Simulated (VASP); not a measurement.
# CaSi15C15 (a cell with a defect) in VASP: notebook

CaSi15C15 (a cell with a defect) is run at these levels: LDA, PBE; tasks: single point.

Everything below comes from runs of VASP 6.6.1. Logs are shortened: lines on timing, memory, paths and dates and some standing lists are left out, and cuts for length are marked.

## (1) The cell of the first run

The cell holds a defect, 31 atoms: a = 7.586 Å, b = 7.586 Å, c = 7.586 Å, α = 109.47°, β = 109.47°, γ = 109.47°.

## (2) Single point, LDA

INCAR reads:

```
SYSTEM = CaSi15C15
PREC = Accurate ; ENCUT = 520
EDIFF = 1E-6 ; ISMEAR = -1
SIGMA = 0.01 ; LREAL = Auto
LASPH = .TRUE. ; NELM = 120
ALGO = Normal ; ISIF = 2
LWAVE = .FALSE. ; LCHARG = .TRUE.
GGA = CA ; LELF = .TRUE.
LVHAR = .TRUE. ; NELECT = 132.0
NBANDS = 86 ; GGA_COMPAT = .FALSE.
```

KPOINTS reads:

```
Automatic mesh
0
Gamma
  1 1 1
  0.25 0.25 0.25
```

POSCAR reads:

```
CaSi15C15
1.0
   -4.3797049987      4.3797049987     -4.3797049987
    4.3797049987      4.3797049987      4.3797049987
    4.3797049987     -4.3797049987     -4.3797049987
Si Ca C
15 1 15
Direct
    0.0091617329     -0.0137959104      0.7452853770
    0.0031742327      0.2486918060      0.5089783397
    0.0069904515      0.5104711754      0.2535492540
   -0.0171900308      0.7561282299     -0.0140189132
    0.2540291128      0.0056969130      0.5032805365
    0.2522136515      0.5108977384      0.0072671279
    0.2531958992      0.7518034591      0.7519499069
    0.5027472041      0.0061648814      0.2552190870
    0.5087259628      0.2482282896      0.0039155450
    0.4940307764      0.4942663469      0.7481206329
    0.5021719828      0.7562801281      0.5028533750
    0.7443658240     -0.0166410967      0.0098073613
    0.7549203325      0.2525370170      0.7553366517
    0.7481781577      0.4951776499      0.4955831733
    0.7509724806      0.7513534184      0.2544823235
    0.1927487105      0.2051501586      0.1924878385
    0.0028907990      0.2512761707      0.7602663832
    0.0046885016      0.5026003931      0.5044607444
   -0.0010503104      0.7582594604      0.2494303817
    0.2621365146     -0.0024950216      0.7462424916
    0.2477894362      0.2491335378      0.5262207101
    0.2556881643      0.5409526884      0.2562224478
    0.2476172579      0.7599059095      0.0003891780
    0.5071328928      0.0108668342      0.5078586652
    0.5268014941      0.2499012525      0.2491604095
    0.5035080871      0.5022795627      0.0049612412
    0.4974773563      0.7458960893      0.7495816850
    0.7454803432     -0.0028583963      0.2626748265
    0.7612727346      0.2493945846      0.0036463269
    0.7455015391      0.4976571865      0.7465497340
    0.7487694810      0.7462007655      0.4985104639
```

Potentials or basis: VASP PAW LDA potentials, release 64 (Si, Ca_sv, C).

Run with:

```bash
$ cat potpaw_LDA.64/Si/POTCAR potpaw_LDA.64/Ca_sv/POTCAR potpaw_LDA.64/C/POTCAR > POTCAR
$ mpirun -np 1 vasp_std > vasp.out
```

OUTCAR:

```text
SYSTEM = CaSi15C15
   PREC = Accurate
   ENCUT = 520
   EDIFF = 1E-6
   ISMEAR = -1
   LREAL = Auto
   LASPH = .TRUE.
   NELM = 120
   ISIF = 2
   GGA = CA
   NELECT = 132.0

 ion  position               nearest neighbor table
   1  0.009  0.986  0.745-  20 1.89  31 1.89  17 1.99  16 2.79   4 2.92   7 2.96   5 3.02  14 3.04
                            15 3.04   2 3.09   9 3.10  11 3.14
   2  0.003  0.249  0.509-  21 1.81  17 1.90  28 1.91  18 1.93  10 3.04   5 3.06  13 3.06  15 3.08
                             6 3.09   1 3.09  12 3.09   8 3.10  14 3.11   7 3.12
   3  0.007  0.510  0.254-  22 1.81  19 1.91  29 1.92  18 1.93   6 3.04  11 3.07   5 3.07  16 3.08
                            15 3.08  13 3.09   7 3.09   9 3.09  14 3.10
   4  0.983  0.756  0.986-  30 1.86  19 1.96  23 1.96  16 2.78  12 2.89   1 2.92  10 3.03  14 3.04
                            15 3.10  13 3.13   7 3.13
   5  0.254  0.006  0.503-  21 1.81  20 1.85  24 1.90  19 1.91   1 3.02  10 3.03   2 3.06   3 3.07
                             8 3.08  11 3.08   9 3.10  13 3.10   7 3.11  15 3.12
   6  0.252  0.511  0.007-  22 1.82  17 1.91  23 1.92  26 1.93   3 3.04   8 3.07  11 3.07   7 3.07
                            16 3.07  13 3.08   2 3.09  15 3.09  10 3.10
   7  0.253  0.752  0.752-  20 1.86  27 1.87  23 1.88  18 1.88   1 2.96  12 3.05   6 3.07   9 3.08
                            11 3.09  10 3.09   3 3.09   5 3.11   2 3.12   8 3.12  14 3.13   4 3.13
   8  0.503  0.006  0.255-  25 1.81  28 1.85  24 1.89  23 1.91  12 3.02  14 3.03   9 3.06   6 3.07
                             5 3.08  11 3.08  13 3.10   2 3.10  15 3.12   7 3.12
   9  0.509  0.248  0.004-  25 1.81  20 1.91  29 1.91  26 1.94  14 3.05   8 3.06  13 3.06   7 3.08
                             3 3.09   1 3.10   5 3.10  12 3.10  10 3.11  15 3.12  16 3.16
  10  0.494  0.494  0.748-  21 1.81  27 1.90  30 1.90  26 1.91   5 3.03   4 3.03  12 3.03   2 3.04
                             7 3.09   6 3.10   9 3.11  13 3.11  15 3.14  14 3.14  11 3.14
  11  0.502  0.756  0.503-  22 1.81  24 1.91  31 1.91  27 1.91   3 3.07   6 3.07  13 3.07  15 3.08
                             8 3.08   5 3.08   7 3.09  14 3.14  10 3.14   1 3.14  12 3.15
  12  0.744  0.983  0.010-  28 1.88  27 1.89  29 2.00  16 2.79   4 2.89  15 2.95   8 3.02  10 3.03
                             7 3.05   2 3.09   9 3.10  11 3.15
  13  0.755  0.253  0.755-  24 1.86  17 1.87  29 1.88  30 1.91   2 3.06   9 3.06  11 3.07   6 3.08
                             3 3.09   8 3.10   5 3.10  14 3.11  10 3.11   4 3.13
  14  0.748  0.495  0.496-  25 1.81  31 1.90  30 1.90  18 1.91   8 3.03   4 3.04   1 3.04   9 3.05
                            15 3.08   3 3.10   2 3.11  13 3.11   7 3.13  10 3.14  11 3.14
  15  0.751  0.751  0.254-  28 1.86  31 1.87  19 1.88  26 1.89  12 2.95   1 3.04   3 3.08  11 3.08
                            14 3.08   2 3.08   6 3.09   4 3.10   8 3.12   5 3.12   9 3.12  10 3.14
  16  0.193  0.205  0.192-  22 2.27  25 2.31  21 2.31   4 2.78   1 2.79  12 2.79   6 3.07   3 3.08
                             9 3.16
  17  0.003  0.251  0.760-  13 1.87   2 1.90   6 1.91   1 1.99
  18  0.005  0.503  0.504-   7 1.88  14 1.91   3 1.93   2 1.93
  19  0.999  0.758  0.249-  15 1.88   3 1.91   5 1.91   4 1.96
  20  0.262  0.998  0.746-   5 1.85   7 1.86   1 1.89   9 1.91
  21  0.248  0.249  0.526-  10 1.81   5 1.81   2 1.81  16 2.31
  22  0.256  0.541  0.256-  11 1.81   3 1.81   6 1.82  16 2.27
  23  0.248  0.760  0.000-   7 1.88   8 1.91   6 1.92   4 1.96
  24  0.507  0.011  0.508-  13 1.86   8 1.89   5 1.90  11 1.91
  25  0.527  0.250  0.249-  14 1.81   8 1.81   9 1.81  16 2.31
  26  0.504  0.502  0.005-  15 1.89  10 1.91   6 1.93   9 1.94
  27  0.497  0.746  0.750-   7 1.87  12 1.89  10 1.90  11 1.91
  28  0.745  0.997  0.263-   8 1.85  15 1.86  12 1.88   2 1.91
  29  0.761  0.249  0.004-  13 1.88   9 1.91   3 1.92  12 2.00
  30  0.746  0.498  0.747-   4 1.86  10 1.90  14 1.90  13 1.91
  31  0.749  0.746  0.499-  15 1.87   1 1.89  14 1.90  11 1.91

  LATTYP: Found a body centered cubic cell.
 ALAT       =     8.7594099974

  Lattice vectors:

 A1 = (  -4.3797049987,   4.3797049987,  -4.3797049987)
 A2 = (   4.3797049987,   4.3797049987,   4.3797049987)
 A3 = (   4.3797049987,  -4.3797049987,  -4.3797049987)

Analysis of symmetry for initial positions (statically):
=====================================================================
 Subroutine PRICEL returns:
 Original cell was already a primitive cell.

 Routine SETGRP: Setting up the symmetry group for a
 body centered cubic supercell.

 Subroutine GETGRP returns: Found  1 space group operations
 (whereof  1 operations were pure point group operations)
 out of a pool of 48 trial point group operations.

The static configuration has the point symmetry C_1 .

Analysis of symmetry for dynamics (positions and initial velocities):
=====================================================================
 Subroutine PRICEL returns:
[... 34 lines left out ...]
   NGXF,Y,Z  is equivalent  to a cutoff of  24.55, 24.55, 24.55 a.u.
 SYSTEM =  CaSi15C15
   PREC   = accura    normal or accurate (medium, high low for compatibility)
   ISTART =      0    job   : 0-new  1-cont  2-samecut
   ICHARG =      2    charge: 1-file 2-atom 10-const
   ISPIN  =      1    spin polarized calculation?
   LNONCOLLINEAR =      F non collinear calculations
   LSORBIT =      F    spin-orbit coupling
   LASPH  =      T    aspherical Exc in radial PAW
   ENCUT  =  520.0 eV  38.22 Ry    6.18 a.u.  14.10 14.10 14.10*2*pi/ulx,y,z
   NELM   =    120;   NELMIN=  2; NELMDL= -5     # of ELM steps
   EDIFF  = 0.1E-05   stopping-criterion for ELM
   LREAL  =      T    real-space projection
   EDIFFG = 0.1E-04   stopping-criterion for IOM
   NSW    =      0    number of steps for IOM
   IBRION =     -1    ionic relax: 0-MD 1-quasi-New 2-CG
   NFREE  =      0    steps in history (QN), initial steepest desc. (CG)
   ISIF   =      2    stress and relaxation
   ISYM   =      2    0-nonsym 1-usesym 2-fastsym
   POTIM  = 0.5000    time-step for ionic-motion
   TEBEG  =    0.0;   TEEND  =   0.0 temperature during run
   PSTRESS=    0.0 pullay stress
   NELECT =     132.0000    total number of electrons
   NUPDOWN=      -1.0000    fix difference up-down
   EMIN   =  10.00;   EMAX   =-10.00  energy-range for DOS
   EFERMI =   0.00;   METHOD = LEGACY
   ISMEAR =    -1;   SIGMA  =   0.01  broadening in eV -4-tet -1-fermi 0-gaus
   EFERMI_NEDOS =   21; number of points for ismear=-14 and -15
   IALGO  =     38    algorithm
   IMIX   =      4    mixing-type and parameters
     AMIX     =   0.40;   BMIX     =  1.00
     AMIX_MAG =   1.60;   BMIX_MAG =  1.00
  volume/ion in A,a.u.               =      10.84        73.15
  Fermi-wavevector in a.u.,A,eV,Ry     =   1.198951  2.265688 19.558137  1.437483
  Thomas-Fermi vector in A             =   2.334826
   LORBIT       =      0    0 simple, 1 ext, 2 COOP (PROOUT), +10 PAW based schemes
   GGA     = CA    functional components
   LHFCALC =     F    Hartree Fock is set to
   AEXX    =    0.0000 exact exchange contribution
   IVDW    =     0    specifies the selected vdW correction
   LEPSILON=     F    determine dielectric tensor
   LRPA    =     F    only Hartree local field effects (RPA)
 non-spin polarized calculation
  energy-cutoff  :      520.00
  volume of cell :      336.04
 maximum number of plane-waves:      9024
 NGX is ok and might be reduce to    56
   NGX = 29   NGY = 29   NGZ = 29

 number of electron     131.9999995 magnetization

 Free energy of the ion-electron system (eV)
  ---------------------------------------------------
  ext. energy  EPLUGINS =         0.00000000
  ---------------------------------------------------
  free energy    TOTEN  =      -227.26770310 eV

  energy without entropy =     -227.26770310  energy(sigma->0) =     -227.26770310

 E-fermi :   9.4789     XC(G=0): -11.4995

 val. band max:        9.2094801239   @ k =   0.2500   0.2500   0.2500
 cond. band min:       9.7466775738   @ k =   0.2500   0.2500   0.2500
 fundamental gap:      0.5371974499
 Fermi energy:         9.4788971544

 k-point     1 :       0.2500    0.2500    0.2500
  band No.  band energies     occupation
      1     -29.8881      2.00000
      2     -11.5834      2.00000
      3     -11.4765      2.00000
      4     -11.4206      2.00000
      5      -6.5051      2.00000
      6      -6.4957      2.00000
[... 70 lines left out ...]
     77      11.6423      0.00000
     78      11.7461      0.00000
 [bands above 78 left out]

------------------------ aborting loop because EDIFF is reached ----------------------------------------

  FORCE on cell =-STRESS in cart. coord.  units (eV):
  Direction    XX          YY          ZZ          XY          YZ          ZX
  --------------------------------------------------------------------------------------
  -------------------------------------------------------------------------------------
  Total       23.3318639     24.4947735     14.3305960     -7.3174242     -2.2287439     -3.2618364
  in kB      111.2411444    116.7856390     68.3250984    -34.8878532    -10.6261561    -15.5517114
  external PRESSURE =      98.7839606 kB  Pullay stress =       0.0000000 kB

 VOLUME and BASIS-vectors are now :
 -----------------------------------------------------------------------------
  energy-cutoff  :      520.00
  volume of cell :      336.04
      direct lattice vectors                 reciprocal lattice vectors
    -4.379704999  4.379704999 -4.379704999     0.000000000  0.114162940 -0.114162940
     4.379704999  4.379704999  4.379704999     0.114162940  0.114162940  0.000000000
     4.379704999 -4.379704999 -4.379704999     0.114162940  0.000000000 -0.114162940

 POSITION                                       TOTAL-FORCE (eV/Angst)
 -----------------------------------------------------------------------------------
      7.54329      1.09528      1.01503        -0.070703      0.097859      0.065818
      3.30447     -1.12608     -1.15388        -0.023057      0.012060     -0.017826
      3.31557      1.15586      1.09463        -0.033303      0.017230     -0.015710
      3.32551      3.29773     -5.31111        -0.043157     -0.046471     -0.128535
      1.11660     -1.06670     -3.29184         0.023596      0.003025     -0.011818
      1.16479      3.31037      1.10113         0.028090     -0.030879     -0.016131
[... 23 lines left out ...]
      2.18418      2.17500     -4.35515         0.020650      0.022201     -0.019682
      2.17208      4.36420     -2.19458        -0.004811      0.046518     -0.018419
 -----------------------------------------------------------------------------------
    total drift:                               -0.000352      0.031433      0.010352

  FREE ENERGIE OF THE ION-ELECTRON SYSTEM (eV)
  ---------------------------------------------------
  free  energy   TOTEN  =      -227.2677030988 eV

  energy  without entropy=     -227.2677030988  energy(sigma->0) =     -227.26770310
```

Run time: 97 s. Hardware: 1 thread of Intel Xeon 8481C, shared host; peak memory 0.33 GiB.

What came out:

| Quantity | Value |
| --- | --- |
| Free energy | -227.2677 eV |
| Largest force | 0.143 eV/Å |

Forces in eV/Å, atoms in the order of the input:
```
Si  -0.071  0.098  0.066
Si  -0.023  0.012 -0.018
Si  -0.033  0.017 -0.016
Si  -0.043 -0.046 -0.129
Si   0.024  0.003 -0.012
Si   0.028 -0.031 -0.016
Si  -0.018  0.019 -0.008
Si   0.005  0.019 -0.001
Si   0.005 -0.010 -0.019
Si  -0.011 -0.014  0.036
Si  -0.023 -0.029  0.021
Si   0.099 -0.046  0.067
Si  -0.002 -0.018  0.005
Si  -0.012 -0.015  0.034
Si   0.022 -0.021 -0.011
Ca   0.033  0.029 -0.020
C   -0.001  0.023  0.031
C    0.024 -0.008  0.018
C    0.017 -0.035 -0.020
C   -0.019 -0.014  0.017
C    0.026 -0.051 -0.031
C    0.008  0.009  0.046
C   -0.045  0.019 -0.014
C    0.008  0.002  0.004
C   -0.053  0.026 -0.035
C   -0.009  0.027  0.014
C    0.030 -0.012 -0.010
C   -0.015 -0.020  0.006
C    0.036 -0.001  0.033
C    0.021  0.022 -0.020
C   -0.005  0.047 -0.018
```

Caveat: the k points lie up to 1.01 Å⁻¹ apart, too coarse for converged energies, forces and pressures; the cell carries a net charge on a neutralising background, which shifts energy and pressure; the cell is charged against a uniform background, so pressure and absolute levels hang on convention.

(Continued in part 2 of 2.)
